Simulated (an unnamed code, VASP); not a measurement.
# Cross-check of HfO2 between VASP and the unnamed code, part 2 of 3

Aim: how closely do two programs agree when they are given the same cell, functional and k mesh? The cell is taken from a series of runs on this material, whose earlier steps may have relaxed, scaled, displaced or heated it; both programs get it as it stands.

VASP 6.6.1 and the unnamed code.

So far: Set-up; the unnamed code: zone-centre phonons, LDA.

## 3. VASP: zone-centre phonons, LDA

Level of this step: LDA; plane waves and PAW (O, Hf_pv) (VASP).

The same cell, functional (in two slightly different forms) and mesh now go to VASP, with its own data sets.

Lines of VASP's logs that name or quote its potential files are left out.

File INCAR:

```
SYSTEM = HfO2
PREC = Accurate
ENCUT = 600
EDIFF = 1E-08
NELM = 120
ISMEAR = 0
SIGMA = 0.01
LREAL = .FALSE.
ALGO = Normal
GGA = PW92
NBANDS = 28
LASPH = .TRUE.
LORBIT = 11
LWAVE = .FALSE.
LCHARG = .FALSE.
ISIF = 2
IBRION = 8
LEPSILON = .TRUE.
GGA_COMPAT = .FALSE.
EFERMI = MIDGAP
KPAR = 2
```

File POSCAR:

```
HfO2
1.0
    3.5280216301      0.0000000000      0.0000000000
    0.0000000000      3.5280216301      0.0000000000
    0.0000000000      0.0000000000      5.0794382958
O Hf
4 2
Direct
    1.0000000000      0.5000000000      0.7057642484
    0.5000000000      0.0000000000      0.7942357516
    0.5000000000      0.0000000000      0.2942357516
    1.0000000000      0.5000000000      0.2057642484
    0.5000000000      0.5000000000      0.5000000000
    1.0000000000      0.0000000000      0.0000000000
```

File KPOINTS:

```
Automatic mesh
0
Gamma
8 8 6
0 0 0
```

PAW data sets: O and Hf_pv (LDA family, release 64).

Run with:

```sh
> mpirun -np 2 vasp_std
```

What it wrote:

```text
[banner, memory and clock lines left out]
running    2 mpi-ranks, on    1 nodes
 distrk:  each k-point on    1 cores,    2 groups
 distr:  one band on    1 cores,    1 groups

 POSCAR found type information on POSCAR O Hf
 POSCAR found :  2 types and       6 ions
|                                                                             |
|               ----> ADVICE to this user running VASP <----                  |
|                                                                             |
|     You enforced a specific xc type in the INCAR file but a different       |
|     [... a line on the potential file left out ...]
|     I HOPE YOU KNOW WHAT YOU ARE DOING!                                     |
|                                                                             |

 LDA part: xc-table for (Slater(with rela. corr.)+PW92), standard interpolation
 POSCAR, INCAR and KPOINTS ok, starting setup
 FFT: planning ... GRIDC
 FFT: planning ... GRID_SOFT
 FFT: planning ... GRID
 WAVECAR not read
 entering main loop
       N       E                     dE             d eps       ncg     rms          rms(c)
DAV:   1     0.267634147582E+03    0.26763E+03   -0.27550E+04  3360   0.176E+03
DAV:   2    -0.630807444599E+02   -0.33071E+03   -0.32153E+03  4272   0.404E+02
DAV:   3    -0.770374132050E+02   -0.13957E+02   -0.13911E+02  4044   0.762E+01
DAV:   4    -0.771731127188E+02   -0.13570E+00   -0.13561E+00  4392   0.822E+00
DAV:   5    -0.771741641165E+02   -0.10514E-02   -0.10513E-02  4232   0.692E-01    0.804E+01
DAV:   6    -0.666575812056E+02    0.10517E+02   -0.57016E+01  3796   0.417E+01    0.668E+01
DAV:   7    -0.663669734021E+02    0.29061E+00   -0.24078E+00  3952   0.108E+01    0.366E+01
DAV:   8    -0.663110379031E+02    0.55935E-01   -0.18722E-01  4128   0.336E+00    0.589E+00
DAV:   9    -0.662969830942E+02    0.14055E-01   -0.51099E-02  3760   0.160E+00    0.265E+00
DAV:  10    -0.662959271252E+02    0.10560E-02   -0.53866E-03  4184   0.469E-01    0.777E-02
DAV:  11    -0.662959500554E+02   -0.22930E-04   -0.33489E-04  4140   0.118E-01    0.339E-02
DAV:  12    -0.662959529818E+02   -0.29264E-05   -0.11127E-05  3908   0.206E-02    0.526E-02
DAV:  13    -0.662959526691E+02    0.31271E-06   -0.13112E-06  4204   0.713E-03    0.702E-03
DAV:  14    -0.662959526735E+02   -0.43892E-08   -0.79603E-08  4268   0.168E-03
   1 F= -.66295953E+02 E0= -.66295953E+02  d E =0.000000E+00
 Linear response reoptimize wavefunctions to high precision
DAV:   1    -0.662959526759E+02   -0.24056E-08   -0.64290E-09  3136   0.532E-04
DAV:   2    -0.662959526760E+02   -0.10277E-09   -0.34579E-10  2260   0.126E-04
DAV:   3    -0.662959526759E+02    0.40927E-10   -0.60159E-11  2240   0.473E-05
 Linear response G [H, r] |phi>, progress :
  Direction:   1
       N       E                     dE             d eps       ncg     rms
RMM:   1    -0.186339997090E+03   -0.18634E+03    0.13617E+03  4925   0.229E+02
RMM:   2    -0.179437275766E+03    0.69027E+01   -0.65118E+01  5389   0.397E+01
RMM:   3    -0.180082135174E+03   -0.64486E+00   -0.46701E+00  6356   0.675E+00
RMM:   4    -0.180109843259E+03   -0.27708E-01   -0.26289E-01  6770   0.143E+00
RMM:   5    -0.180110122476E+03   -0.27922E-03   -0.17449E-02  6580   0.347E-01
RMM:   6    -0.180110263604E+03   -0.14113E-03   -0.16905E-03  6840   0.905E-02
RMM:   7    -0.180110261610E+03    0.19941E-05   -0.28730E-04  6703   0.316E-02
RMM:   8    -0.180110265872E+03   -0.42621E-05   -0.18665E-04  6594   0.183E-02
RMM:   9    -0.180110267942E+03   -0.20696E-05   -0.55220E-04  6114   0.154E-02
RMM:  10    -0.180110267373E+03    0.56857E-06   -0.47000E-04  6077   0.147E-02
RMM:  11    -0.180110269382E+03   -0.20089E-05   -0.25185E-04  5817   0.145E-02
RMM:  12    -0.180110269295E+03    0.87433E-07    0.10281E-04  5510   0.145E-02
 Linear response G [H, r] |phi>, progress :
  Direction:   2
       N       E                     dE             d eps       ncg     rms
RMM:   1    -0.182153704772E+03   -0.18215E+03    0.16159E+03  4929   0.235E+02
RMM:   2    -0.174682911727E+03    0.74708E+01   -0.78362E+01  5404   0.424E+01
RMM:   3    -0.175426822884E+03   -0.74391E+00   -0.53932E+00  6369   0.753E+00
RMM:   4    -0.175453522975E+03   -0.26700E-01   -0.35308E-01  6787   0.164E+00
RMM:   5    -0.175452805374E+03    0.71760E-03   -0.22868E-02  6577   0.402E-01
RMM:   6    -0.175452962143E+03   -0.15677E-03   -0.23238E-03  6887   0.106E-01
RMM:   7    -0.175452956030E+03    0.61127E-05   -0.31348E-04  6728   0.355E-02
RMM:   8    -0.175452957793E+03   -0.17628E-05   -0.42322E-05  6509   0.193E-02
RMM:   9    -0.175452958515E+03   -0.72163E-06   -0.15622E-04  6196   0.160E-02
RMM:  10    -0.175452962165E+03   -0.36508E-05   -0.25539E-04  6027   0.151E-02
RMM:  11    -0.175452960944E+03    0.12216E-05   -0.22650E-04  5775   0.149E-02
[...]
RMM:   7    -0.365438444196E+00    0.21444E-04   -0.66902E-08 12469   0.358E-03    0.106E-02
RMM:   8    -0.365421563647E+00    0.16881E-04   -0.69999E-08 12130   0.174E-03    0.391E-03
RMM:   9    -0.365421585770E+00   -0.22123E-07   -0.87172E-08 13192   0.738E-04    0.137E-03
RMM:  10    -0.365421258461E+00    0.32731E-06   -0.10093E-07 13524   0.412E-04    0.612E-04
RMM:  11    -0.365420679274E+00    0.57919E-06   -0.12487E-07 12971   0.394E-04    0.602E-05
[...]
RMM:  17    -0.361596876276E+00   -0.30677E-09   -0.23803E-07 10717   0.338E-04    0.124E-07
RMM:  18    -0.361596876162E+00    0.11380E-09   -0.19207E-07 10728   0.338E-04    0.788E-08
 first order change of Fermi-energy   0.38322E-04
 force on displaced ion       1 direction 2 :   0.000  -6.987   0.001
 Born effective charge ion    1 direction 2 :   0.000  -2.174   0.000
 Linear response progress:
  Degree of freedom:   3/  5
       N       E                     dE             d eps       ncg     rms          rms(c)
RMM:   1    -0.380508430719E+00   -0.38051E+00    0.23063E-01 11652   0.318E+00
RMM:   2    -0.368690010962E+00    0.11818E-01   -0.15418E-02  9029   0.592E-01    0.103E+00
RMM:   3    -0.369789981246E+00   -0.11000E-02   -0.19454E-03  8998   0.195E-01    0.544E-01
RMM:   4    -0.371520575410E+00   -0.17306E-02   -0.11607E-03  9075   0.155E-01    0.865E-02
RMM:   5    -0.371503784173E+00    0.16791E-04   -0.88522E-05  9281   0.367E-02    0.234E-02
RMM:   6    -0.371491181989E+00    0.12602E-04   -0.10330E-05  9718   0.828E-03    0.117E-02
RMM:   7    -0.371483904693E+00    0.72773E-05    0.80810E-07  9769   0.399E-03    0.534E-03
RMM:   8    -0.371455306506E+00    0.28598E-04   -0.43424E-07  9290   0.268E-03    0.178E-03
RMM:   9    -0.371459513472E+00   -0.42070E-05   -0.60719E-07 10080   0.886E-04    0.661E-04
RMM:  10    -0.371462839355E+00   -0.33259E-05   -0.37212E-07  9603   0.556E-04    0.138E-04
RMM:  11    -0.371462623320E+00    0.21604E-06   -0.12451E-07 10341   0.406E-04    0.975E-05
RMM:  12    -0.371462633089E+00   -0.97690E-08   -0.25398E-07 10859   0.361E-04    0.536E-05
RMM:  13    -0.371462629579E+00    0.35098E-08   -0.12067E-07 11203   0.355E-04    0.305E-05
RMM:  14    -0.371462653558E+00   -0.23979E-07   -0.47493E-07 10697   0.355E-04    0.763E-06
RMM:  15    -0.371462657410E+00   -0.38517E-08   -0.28812E-07 10363   0.351E-04    0.122E-06
RMM:  16    -0.371462657039E+00    0.37106E-09   -0.45452E-07  8981   0.351E-04    0.193E-06
RMM:  17    -0.371462657785E+00   -0.74654E-09   -0.32450E-07  8250   0.351E-04    0.292E-07
RMM:  18    -0.371462657663E+00    0.12224E-09   -0.44031E-07  7962   0.350E-04    0.167E-07
RMM:  19    -0.371462658600E+00   -0.93682E-09   -0.34015E-07  7968   0.350E-04    0.847E-08
 first order change of Fermi-energy   0.44385E+00
 force on displaced ion       1 direction 3 :   0.000   0.000 -14.690
 Born effective charge ion    1 direction 3 :   0.000   0.000  -2.471
 Linear response progress:
  Degree of freedom:   4/  5
       N       E                     dE             d eps       ncg     rms          rms(c)
RMM:   1    -0.234130088401E+00   -0.23413E+00    0.24297E+00  8895   0.848E+00
RMM:   2    -0.226225311370E+00    0.79048E-02   -0.37819E-02 10979   0.105E+00    0.101E+00
RMM:   3    -0.225730257812E+00    0.49505E-03   -0.12552E-03 12610   0.155E-01    0.596E-01
RMM:   4    -0.225032300865E+00    0.69796E-03   -0.25545E-04 14831   0.744E-02    0.165E-01
RMM:   5    -0.224868387968E+00    0.16391E-03   -0.21072E-05 15602   0.197E-02    0.295E-02
RMM:   6    -0.224897312595E+00   -0.28925E-04   -0.28929E-06 14127   0.100E-02    0.236E-02
RMM:   7    -0.224897397637E+00   -0.85043E-07   -0.14839E-06 15894   0.276E-03    0.164E-02
RMM:   8    -0.224895530606E+00    0.18670E-05   -0.63799E-06 15031   0.145E-03    0.130E-03
RMM:   9    -0.224895541970E+00   -0.11364E-07   -0.58697E-06 15073   0.761E-04    0.331E-04
RMM:  10    -0.224895603707E+00   -0.61737E-07   -0.29407E-06 16458   0.511E-04    0.277E-04
RMM:  11    -0.224895636852E+00   -0.33145E-07   -0.15768E-06 15831   0.443E-04    0.120E-04
RMM:  12    -0.224895624562E+00    0.12291E-07   -0.80969E-07 16149   0.411E-04    0.380E-05
RMM:  13    -0.224895646212E+00   -0.21651E-07   -0.23853E-07 15920   0.395E-04    0.122E-05
RMM:  14    -0.224895652207E+00   -0.59950E-08    0.12375E-08 15768   0.388E-04    0.315E-06
 first order change of Fermi-energy  -0.20716E-04
 force on displaced ion       5 direction 1 : -10.518   0.000  -0.000
 Born effective charge ion    5 direction 1 :   5.531   0.000  -0.000
 Linear response progress:
  Degree of freedom:   5/  5
       N       E                     dE             d eps       ncg     rms          rms(c)
RMM:   1    -0.256224934474E+00   -0.25622E+00    0.23656E+00  7179   0.838E+00
RMM:   2    -0.246116480169E+00    0.10108E-01   -0.40828E-02  8449   0.112E+00    0.879E-01
RMM:   3    -0.245110736891E+00    0.10057E-02   -0.31735E-03 10110   0.209E-01    0.561E-01
RMM:   4    -0.244135653197E+00    0.97508E-03   -0.10072E-03  9843   0.166E-01    0.190E-01
RMM:   5    -0.243965856456E+00    0.16980E-03   -0.32968E-04 12082   0.522E-02    0.419E-02
RMM:   6    -0.244007751978E+00   -0.41896E-04   -0.17474E-05 10197   0.196E-02    0.293E-02
RMM:   7    -0.244023362953E+00   -0.15611E-04   -0.22989E-06 11544   0.629E-03    0.263E-02
RMM:   8    -0.244028246888E+00   -0.48839E-05   -0.12635E-05 10775   0.394E-03    0.323E-03
RMM:   9    -0.244033390630E+00   -0.51437E-05   -0.16832E-05 10359   0.299E-03    0.904E-04
RMM:  10    -0.244033241367E+00    0.14926E-06    0.78894E-06 11714   0.104E-03    0.308E-04
RMM:  11    -0.244033280659E+00   -0.39293E-07    0.54841E-06 11493   0.566E-04    0.357E-04
RMM:  12    -0.244033567877E+00   -0.28722E-06   -0.12735E-06 10769   0.502E-04    0.966E-05
RMM:  13    -0.244033382347E+00    0.18553E-06    0.44414E-06 11906   0.450E-04    0.833E-05
RMM:  14    -0.244033369720E+00    0.12627E-07    0.36842E-07 12807   0.437E-04    0.159E-05
[...]
RMM:  18    -0.244033251606E+00    0.26409E-06    0.23244E-06 10396   0.420E-04    0.150E-06
RMM:  19    -0.244033528036E+00   -0.27643E-06    0.21802E-06 10526   0.420E-04    0.127E-06
RMM:  20    -0.244033308323E+00    0.21971E-06    0.22469E-06  9510   0.420E-04    0.662E-07
RMM:  21    -0.244033385217E+00   -0.76894E-07    0.35526E-06 10340   0.420E-04    0.118E-06
RMM:  22    -0.244033453334E+00   -0.68118E-07    0.92420E-07  9481   0.419E-04    0.614E-07
RMM:  23    -0.244033294158E+00    0.15918E-06    0.45387E-06  9530   0.419E-04    0.597E-07
RMM:  24    -0.244033515509E+00   -0.22135E-06    0.10504E-06  9547   0.419E-04    0.555E-07
RMM:  25    -0.244033329969E+00    0.18554E-06    0.38245E-06  9587   0.419E-04    0.570E-07
 first order change of Fermi-energy  -0.59182E-04
 force on displaced ion       5 direction 3 :   0.000   0.000 -26.442
 Born effective charge ion    5 direction 3 :   0.000   0.000   4.941
 Born effective charges drift removed
 Linear response finished
```

(Continued in part 3 of 3.)

[Lines on the potential files, build, host, timing and source positions are cut from VASP's logs without a mark.]

[Logs are printed without paths, hosts, clocks, repeated set-up lines and the standing remarks that a program may print on its own settings, such as how far it seeks lower states.]

[Hosts, paths, dates, database ids (printed as entryN), source tags and the programs' standing remarks are cut or masked in the printed files.]

[VASP runs that did not converge can be left out without a line of their own.]
